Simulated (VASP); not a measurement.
# Gd2TeO2 (I4/mmm) in VASP: single point with PBEsol+U

Aim: the single point of Gd2TeO2 with PBEsol+U.

All numbers are computed with VASP 6.6.1; they aren't measurements. Logs are shortened: lines on timing, memory, paths and dates and some standing lists are left out, and cuts for length are marked.

## 1. The cell of the first run

Symmetry: I4/mmm, No. 139, tetragonal system. The conventional cell has a = 3.962 Å, b = 3.962 Å, c = 12.532 Å, α = 90.00°, β = 90.00°, γ = 90.00°. Within 3.0 Å of Gd (site symmetry 4mm) lie 4 O at 2.28 Å. Within 4.5 Å of Te (site symmetry 4/mmm) lie 10 Gd at 3.45 to 4.25 Å and 8 O at 3.71 Å and 4 Te at 3.96 Å. Within 3.0 Å of O (site symmetry -4m2) lie 4 Gd at 2.28 Å and 4 O at 2.80 Å.

## 2. Single point, PBEsol+U, collinear spin, antiferromagnetic start

Input file INCAR:

```
SYSTEM = Gd2TeO2
PREC = Accurate
ENCUT = 520
EDIFF = 1E-6
ISMEAR = -1
SIGMA = 0.1
LREAL = .FALSE.
LASPH = .TRUE.
NELM = 150
ALGO = Normal
ISIF = 2
LWAVE = .FALSE.
LCHARG = .FALSE.
ISPIN = 2
MAGMOM = 7 -7 7 -7 0 0 0 0 0 0
LORBIT = 11
LMAXMIX = 6
LDAU = .TRUE.
LDAUTYPE = 2
LDAUL = 3 -1 -1
LDAUU = 6 0 0
LDAUJ = 0 0 0
LDAUPRINT = 1
GGA = PS
NBANDS = 69
KPAR = 4
```

Input file KPOINTS:

```
Automatic mesh
0
G
  4 8 8
  0 0 0
```

Input file POSCAR:

```
Gd2TeO2
1.0
   -3.9620000000      3.9620000000     12.5320000000
    0.0000000000      0.0000000000     12.5320000000
    0.0000000000      3.9620000000      0.0000000000
Gd Te O
4 2 4
Direct
    0.0000000000      0.3393300000      0.0000000000
    0.5000000000      0.3393300000      0.0000000000
    0.0000000000      0.6606700000      0.0000000000
    0.5000000000      0.6606700000      0.0000000000
    0.0000000000      0.0000000000      0.0000000000
    0.5000000000      0.0000000000      0.0000000000
    0.5000000000      0.7500000000      0.5000000000
    0.0000000000      0.7500000000      0.5000000000
    0.0000000000      0.2500000000      0.5000000000
    0.5000000000      0.2500000000      0.5000000000
```

Potentials or basis: VASP PAW PBE potentials, release 64 (Gd, Te, O).

Command:

```sh
$ cat potpaw_PBE.64/Gd/POTCAR potpaw_PBE.64/Te/POTCAR potpaw_PBE.64/O/POTCAR > POTCAR
$ mpirun -np 4 vasp_std > vasp.out
```

OUTCAR:

```text
SYSTEM = Gd2TeO2
   PREC = Accurate
   ENCUT = 520
   EDIFF = 1E-6
   ISMEAR = -1
   LREAL = .FALSE.
   LASPH = .TRUE.
   NELM = 150
   ISIF = 2
   ISPIN = 2
   LORBIT = 11
   GGA = PS

 ion  position               nearest neighbor table
   1  0.000  0.339  0.000-   9 2.28   9 2.28   7 2.28   7 2.28   6 3.45   6 3.45   6 3.45   6 3.45

   2  0.500  0.339  0.000-  10 2.28  10 2.28   8 2.28   8 2.28   5 3.45   5 3.45   5 3.45   5 3.45

   3  0.000  0.661  0.000-   8 2.28   8 2.28  10 2.28  10 2.28   6 3.45   6 3.45   6 3.45   6 3.45
[... 7 lines left out ...]
   7  0.500  0.750  0.500-   4 2.28   1 2.28   4 2.28   1 2.28
   8  0.000  0.750  0.500-   3 2.28   2 2.28   3 2.28   2 2.28
   9  0.000  0.250  0.500-   1 2.28   1 2.28   4 2.28   4 2.28
  10  0.500  0.250  0.500-   2 2.28   2 2.28   3 2.28   3 2.28

  LATTYP: Found a simple tetragonal cell.
 ALAT       =     3.9620000000
 C/A-ratio  =     3.1630489652

  Lattice vectors:

 A1 = (   3.9620000000,   0.0000000000,   0.0000000000)
 A2 = (   0.0000000000,   3.9620000000,   0.0000000000)
 A3 = (   0.0000000000,   0.0000000000,  12.5320000000)

Analysis of symmetry for initial positions (statically):
=====================================================================
 Subroutine PRICEL returns following result:

  LATTYP: Found a body centered tetragonal cell.
 ALAT       =     3.9620000000
 C/A-ratio  =     3.1630489652
[... 12 lines left out ...]
 Subroutine GETGRP returns: Found 16 space group operations
 (whereof 16 operations were pure point group operations)
 out of a pool of 16 trial point group operations.

The static configuration has the point symmetry D_4h.

Analysis of symmetry for dynamics (positions and initial velocities):
=====================================================================
 Subroutine PRICEL returns following result:

  LATTYP: Found a body centered tetragonal cell.
 ALAT       =     3.9620000000
 C/A-ratio  =     3.1630489652
[... 12 lines left out ...]
 Subroutine GETGRP returns: Found 16 space group operations
 (whereof 16 operations were pure point group operations)
 out of a pool of 16 trial point group operations.

The dynamic configuration has the point symmetry D_4h.

Analysis of structural, dynamic, and magnetic symmetry:
=====================================================================
 Subroutine PRICEL returns following result:

  LATTYP: Found a body centered tetragonal cell.
 ALAT       =     3.9620000000
 C/A-ratio  =     3.1630489652
[... 12 lines left out ...]
 Subroutine GETGRP returns: Found 16 space group operations
 (whereof 16 operations were pure point group operations)
 out of a pool of 16 trial point group operations.

The overall configuration has the point symmetry D_4h.

 Subroutine INISYM returns: Found 16 space group operations
 (whereof 16 operations are pure point group operations),
 and found     2 'primitive' translations

----------------------------------------------------------------------------------------

                                     Primitive cell

  volume of cell :      98.3602

  direct lattice vectors                    reciprocal lattice vectors
     1.981000000  1.981000000 -6.266000000     0.000000000  0.252397779 -0.079795723
    -1.981000000 -1.981000000 -6.266000000    -0.252397779  0.000000000 -0.079795723
    -1.981000000  1.981000000  6.266000000    -0.252397779  0.252397779 -0.000000000
[... 104 lines left out ...]
   EFERMI =   0.00;   METHOD = LEGACY
   ISMEAR =    -1;   SIGMA  =   0.10  broadening in eV -4-tet -1-fermi 0-gaus
   EFERMI_NEDOS =   21; number of points for ismear=-14 and -15
   IALGO  =     38    algorithm
   IMIX   =      4    mixing-type and parameters
     AMIX     =   0.40;   BMIX     =  1.00
     AMIX_MAG =   1.60;   BMIX_MAG =  1.00
  volume/ion in A,a.u.               =      19.67       132.75
  Fermi-wavevector in a.u.,A,eV,Ry     =   1.340498  2.533175 24.448799  1.796936
  Thomas-Fermi vector in A             =   2.468806
   LORBIT       =     11    0 simple, 1 ext, 2 COOP (PROOUT), +10 PAW based schemes
 LDA+U is selected, type is set to LDAUTYPE =  2
   angular momentum for each species LDAUL =     3   -1   -1
   U (eV)           for each species LDAUU =   6.0  0.0  0.0
   J (eV)           for each species LDAUJ =   0.0  0.0  0.0
   GGA     = PS    functional components
   LHFCALC =     F    Hartree Fock is set to
   AEXX    =    0.0000 exact exchange contribution
   IVDW    =     0    specifies the selected vdW correction
   LEPSILON=     F    determine dielectric tensor
   LRPA    =     F    only Hartree local field effects (RPA)
 spin polarized calculation
  energy-cutoff  :      520.00
  volume of cell :      196.72
 maximum number of plane-waves:      5374
 NGX is ok and might be reduce to   108
   NGX = 51   NGY = 47   NGZ = 15

 number of electron     108.0000005 magnetization      -0.0000000

atom =   1  type =  1  l = 3

 onsite density matrix

spin component  1
[... 144 lines left out ...]
  o =  0.0042  v =  0.0000  0.0000  0.0000  0.0000 -0.9669 -0.0000 -0.2552  0.0000  0.0000  0.0000  0.0000  0.0000  0.0000  0.0000      0.0000  0.0000  0.0000  0.0000  0.0000  0.0000  0.0000  0.0000  0.0000  0.0000  0.0000  0.0000  0.0000  0.0000
  o =  0.0042  v =  0.2552  0.0000 -0.9669 -0.0000 -0.0000 -0.0000 -0.0000  0.0000  0.0000  0.0000  0.0000  0.0000  0.0000  0.0000      0.0000  0.0000  0.0000  0.0000  0.0000  0.0000  0.0000  0.0000  0.0000  0.0000  0.0000  0.0000  0.0000  0.0000
  o =  0.0062  v =  0.0000  0.0000  0.0000 -1.0000 -0.0000 -0.0000  0.0000  0.0000  0.0000  0.0000  0.0000  0.0000  0.0000  0.0000      0.0000  0.0000  0.0000  0.0000  0.0000  0.0000  0.0000  0.0000  0.0000  0.0000  0.0000  0.0000  0.0000  0.0000
  o =  0.0071  v =  0.0000 -1.0000 -0.0000 -0.0000 -0.0000 -0.0000  0.0000  0.0000  0.0000  0.0000  0.0000  0.0000  0.0000  0.0000      0.0000  0.0000  0.0000  0.0000  0.0000  0.0000  0.0000  0.0000  0.0000  0.0000  0.0000  0.0000  0.0000  0.0000
  o =  0.0088  v = -0.9669  0.0000 -0.2552 -0.0000 -0.0000 -0.0000 -0.0000  0.0000  0.0000  0.0000  0.0000  0.0000  0.0000  0.0000      0.0000  0.0000  0.0000  0.0000  0.0000  0.0000  0.0000  0.0000  0.0000  0.0000  0.0000  0.0000  0.0000  0.0000
  o =  0.0088  v =  0.0000 -0.0000  0.0000 -0.0000  0.2552  0.0000 -0.9669  0.0000  0.0000  0.0000  0.0000  0.0000  0.0000  0.0000      0.0000  0.0000  0.0000  0.0000  0.0000  0.0000  0.0000  0.0000  0.0000  0.0000  0.0000  0.0000  0.0000  0.0000
  o =  0.0152  v =  0.0000  0.0000 -0.0000 -0.0000 -0.0000  1.0000  0.0000  0.0000  0.0000  0.0000  0.0000  0.0000  0.0000  0.0000      0.0000  0.0000  0.0000  0.0000  0.0000  0.0000  0.0000  0.0000  0.0000  0.0000  0.0000  0.0000  0.0000  0.0000
  o =  0.9918  v =  0.0000  0.0000  0.0000  0.0000  0.0000  0.0000  0.0000  0.0000  0.0000 -0.0000 -0.0000 -0.9512  0.0000 -0.3087      0.0000  0.0000  0.0000  0.0000  0.0000  0.0000  0.0000  0.0000  0.0000  0.0000  0.0000  0.0000  0.0000  0.0000
  o =  0.9918  v =  0.0000  0.0000  0.0000  0.0000  0.0000  0.0000  0.0000 -0.3087  0.0000  0.9512  0.0000  0.0000 -0.0000 -0.0000      0.0000  0.0000  0.0000  0.0000  0.0000  0.0000  0.0000  0.0000  0.0000  0.0000  0.0000  0.0000  0.0000  0.0000
  o =  0.9920  v =  0.0000  0.0000  0.0000  0.0000  0.0000  0.0000  0.0000  0.0000 -0.0000  0.0000  1.0000 -0.0000 -0.0000 -0.0000      0.0000  0.0000  0.0000  0.0000  0.0000  0.0000  0.0000  0.0000  0.0000  0.0000  0.0000  0.0000  0.0000  0.0000
  o =  0.9927  v =  0.0000  0.0000  0.0000  0.0000  0.0000  0.0000  0.0000  0.0000  1.0000  0.0000  0.0000  0.0000  0.0000 -0.0000      0.0000  0.0000  0.0000  0.0000  0.0000  0.0000  0.0000  0.0000  0.0000  0.0000  0.0000  0.0000  0.0000  0.0000
  o =  0.9940  v =  0.0000  0.0000  0.0000  0.0000  0.0000  0.0000  0.0000  0.0000  0.0000  0.0000  0.0000 -0.3087  0.0000  0.9512      0.0000  0.0000  0.0000  0.0000  0.0000  0.0000  0.0000  0.0000  0.0000  0.0000  0.0000  0.0000  0.0000  0.0000
  o =  0.9940  v =  0.0000  0.0000  0.0000  0.0000  0.0000  0.0000  0.0000 -0.9512  0.0000 -0.3087 -0.0000 -0.0000  0.0000  0.0000      0.0000  0.0000  0.0000  0.0000  0.0000  0.0000  0.0000  0.0000  0.0000  0.0000  0.0000  0.0000  0.0000  0.0000
  o =  0.9962  v =  0.0000  0.0000  0.0000  0.0000  0.0000  0.0000  0.0000  0.0000  0.0000 -0.0000 -0.0000 -0.0000 -1.0000  0.0000      0.0000  0.0000  0.0000  0.0000  0.0000  0.0000  0.0000  0.0000  0.0000  0.0000  0.0000  0.0000  0.0000  0.0000

 number of electron     108.0000005 magnetization       0.0000000

 Free energy of the ion-electron system (eV)
  ---------------------------------------------------
  ext. energy  EPLUGINS =         0.00000000
  ---------------------------------------------------
  free energy    TOTEN  =      -104.35730179 eV

  energy without entropy =     -104.35625763  energy(sigma->0) =     -104.35677971

 E-fermi :   5.0302     XC(G=0): -10.7103

 val. band max:        4.4329464610   @ k =   0.5000   0.1250   0.0000
 cond. band min:       5.5258305353   @ k =   0.0000   0.0000   0.5000
 fundamental gap:      1.0928840743
 Fermi energy:         5.0302284866

 spin component 1

 k-point     1 :       0.0000    0.0000    0.0000
  band No.  band energies     occupation
      1     -40.1577      1.00000
      2     -40.1553      1.00000
      3     -37.0348      1.00000
      4     -37.0314      1.00000
      5     -18.0597      1.00000
      6     -18.0004      1.00000
[... 3305 lines left out ...]
     65       8.5464      0.00000
     66       8.5510      0.00000

 [... further k-points ...]

 [bands above 66 left out]

------------------------ aborting loop because EDIFF is reached ----------------------------------------

  FORCE on cell =-STRESS in cart. coord.  units (eV):
  Direction    XX          YY          ZZ          XY          YZ          ZX
  --------------------------------------------------------------------------------------
  -------------------------------------------------------------------------------------
  Total       -2.2048171     -2.2048171     -1.4500942      0.0000000      0.0000000      0.0000000
  in kB      -17.9570014    -17.9570014    -11.8102058      0.0000000      0.0000000      0.0000000
  external PRESSURE =     -15.9080695 kB  Pullay stress =       0.0000000 kB

 VOLUME and BASIS-vectors are now :
 -----------------------------------------------------------------------------
  energy-cutoff  :      520.00
  volume of cell :      196.72
      direct lattice vectors                 reciprocal lattice vectors
    -3.962000000  3.962000000 12.532000000    -0.252397779  0.000000000  0.000000000
     0.000000000  0.000000000 12.532000000     0.252397779  0.000000000  0.079795723
     0.000000000  3.962000000  0.000000000     0.252397779  0.252397779  0.000000000

 POSITION                                       TOTAL-FORCE (eV/Angst)
 -----------------------------------------------------------------------------------
      0.00000      0.00000      4.25248        -0.000000     -0.000000     -0.119594
     -1.98100      1.98100     10.51848        -0.000000     -0.000000     -0.119594
      0.00000      0.00000      8.27952        -0.000000      0.000000      0.119594
     -1.98100      1.98100     14.54552        -0.000000      0.000000      0.119594
      0.00000      0.00000      0.00000         0.000000      0.000000     -0.000000
     -1.98100      1.98100      6.26600         0.000000      0.000000      0.000000
     -1.98100      3.96200     15.66500         0.000000      0.000000     -0.000000
      0.00000      1.98100      9.39900         0.000000      0.000000     -0.000000
      0.00000      1.98100      3.13300        -0.000000      0.000000      0.000000
     -1.98100      3.96200      9.39900         0.000000      0.000000      0.000000
 -----------------------------------------------------------------------------------
    total drift:                                0.000000      0.000000      0.000000

  FREE ENERGIE OF THE ION-ELECTRON SYSTEM (eV)
  ---------------------------------------------------
  free  energy   TOTEN  =      -104.3573017950 eV

  energy  without entropy=     -104.3562576285  energy(sigma->0) =     -104.35677971

 total charge

# of ion       s       p       d       f       tot
--------------------------------------------------
    1        2.027   5.626   0.497   6.999  15.149
    2        2.027   5.626   0.497   6.999  15.149
    3        2.027   5.626   0.497   6.999  15.149
    4        2.027   5.626   0.497   6.999  15.149
    5        1.347   2.105   0.010   0.000   3.463
    6        1.347   2.105   0.010   0.000   3.463
    7        1.558   3.479   0.000   0.000   5.036
    8        1.558   3.479   0.000   0.000   5.036
    9        1.558   3.479   0.000   0.000   5.036
   10        1.558   3.479   0.000   0.000   5.036
--------------------------------------------------
tot         17.031  40.631   2.010  27.996  87.669

 magnetization (x)

# of ion       s       p       d       f       tot
--------------------------------------------------
    1       -0.005  -0.077   0.046   6.893   6.857
    2        0.005   0.077  -0.046  -6.893  -6.857
    3       -0.005  -0.077   0.046   6.893   6.857
    4        0.005   0.077  -0.046  -6.893  -6.857
    5        0.001   0.030  -0.000   0.000   0.031
    6       -0.001  -0.030   0.000   0.000  -0.031
    7        0.000   0.000   0.000   0.000   0.000
    8        0.000   0.000   0.000   0.000   0.000
    9        0.000   0.000   0.000   0.000   0.000
   10        0.000   0.000   0.000   0.000   0.000
--------------------------------------------------
tot          0.000   0.000   0.000   0.000   0.000
```

Wall time 29 min (4 MPI ranks of AMD EPYC 9R45 (Zen 5), shared host); peak memory 1.5 GiB.

Results:

* Free energy: -104.3573 eV
* Pressure: -1.6 GPa
* Largest force: 0.120 eV/Å
* Band gap on the k mesh: 1.09 eV
* Net moment: 0.00 μB per cell
* Site moments: Gd +6.86, -6.86; Te +0.03, -0.03; O +0.00 μB
* Valence electrons inside the program's atomic spheres: Gd 15.15; Te 3.46; O 5.04

Forces in eV/Å, atoms in the order of the input:
```
Gd   0.000  0.000 -0.120
Gd   0.000  0.000 -0.120
Gd   0.000  0.000  0.120
Gd   0.000  0.000  0.120
Te   0.000  0.000  0.000
Te   0.000  0.000  0.000
O    0.000  0.000  0.000
O    0.000  0.000  0.000
O    0.000  0.000  0.000
O    0.000  0.000  0.000
```

Levels at points of the mesh, in eV from the valence-band top:
Spin up:
```csv
k point,band 50,band 51,band 52,band 53,band 54,band 55,band 56,band 57,band 58,band 59
"(0.00, 0.00, 0.00)",-1.00,-0.43,-0.43,-0.24,-0.24,1.62,2.10,2.63,3.26,3.33
"(0.50, 0.00, 0.00)",-2.61,-1.80,-1.74,-0.07,-0.03,2.90,3.11,3.28,3.35,3.51
"(0.00, 0.50, 0.00)",-2.65,-1.76,-1.71,-0.06,-0.02,3.02,3.08,3.30,3.31,3.32
"(0.50, 0.50, 0.00)",-1.75,-0.35,-0.35,-0.32,-0.32,1.65,2.04,2.82,3.11,3.27
"(0.00, 0.00, 0.50)",-2.79,-2.63,-2.63,-1.34,-1.26,1.09,1.57,2.54,2.54,3.14
"(0.50, 0.50, 0.50)",-2.73,-2.70,-2.70,-1.34,-1.27,1.10,1.57,2.55,2.55,3.10
```
Spin down:
| k point | band 51 | band 52 | band 53 | band 54 | band 55 | band 56 | band 57 | band 58 |
| --- | --- | --- | --- | --- | --- | --- | --- | --- |
| (0.00, 0.00, 0.00) | -0.43 | -0.43 | -0.24 | -0.24 | 1.62 | 2.10 | 2.63 | 3.26 |
| (0.50, 0.00, 0.00) | -1.80 | -1.74 | -0.07 | -0.03 | 2.90 | 3.11 | 3.28 | 3.35 |
| (0.00, 0.50, 0.00) | -1.76 | -1.71 | -0.06 | -0.02 | 3.02 | 3.08 | 3.30 | 3.31 |
| (0.50, 0.50, 0.00) | -0.35 | -0.35 | -0.32 | -0.32 | 1.65 | 2.04 | 2.82 | 3.11 |
| (0.00, 0.00, 0.50) | -2.63 | -2.63 | -1.34 | -1.26 | 1.09 | 1.57 | 2.54 | 2.54 |
| (0.50, 0.50, 0.50) | -2.70 | -2.70 | -1.34 | -1.27 | 1.10 | 1.57 | 2.55 | 2.55 |

Eigenvalues of the final occupation matrices:
```csv
site,spin,trace,eigenvalues
site 1 f,1,6.95,0.99 0.99 0.99 0.99 0.99 0.99 1.00
site 1 f,2,0.05,0.00 0.00 0.01 0.01 0.01 0.01 0.02
site 2 f,1,0.05,0.00 0.00 0.01 0.01 0.01 0.01 0.02
site 2 f,2,6.95,0.99 0.99 0.99 0.99 0.99 0.99 1.00
site 3 f,1,6.95,0.99 0.99 0.99 0.99 0.99 0.99 1.00
site 3 f,2,0.05,0.00 0.00 0.01 0.01 0.01 0.01 0.02
site 4 f,1,0.05,0.00 0.00 0.01 0.01 0.01 0.01 0.02
site 4 f,2,6.95,0.99 0.99 0.99 0.99 0.99 0.99 1.00
```

Caveat: the PAW data sets were made with another functional, which shifts forces and pressure a little; spin-orbit coupling is left out, which moves the levels of the heavy elements. The state reached can hang on the start; a lower one may exist.
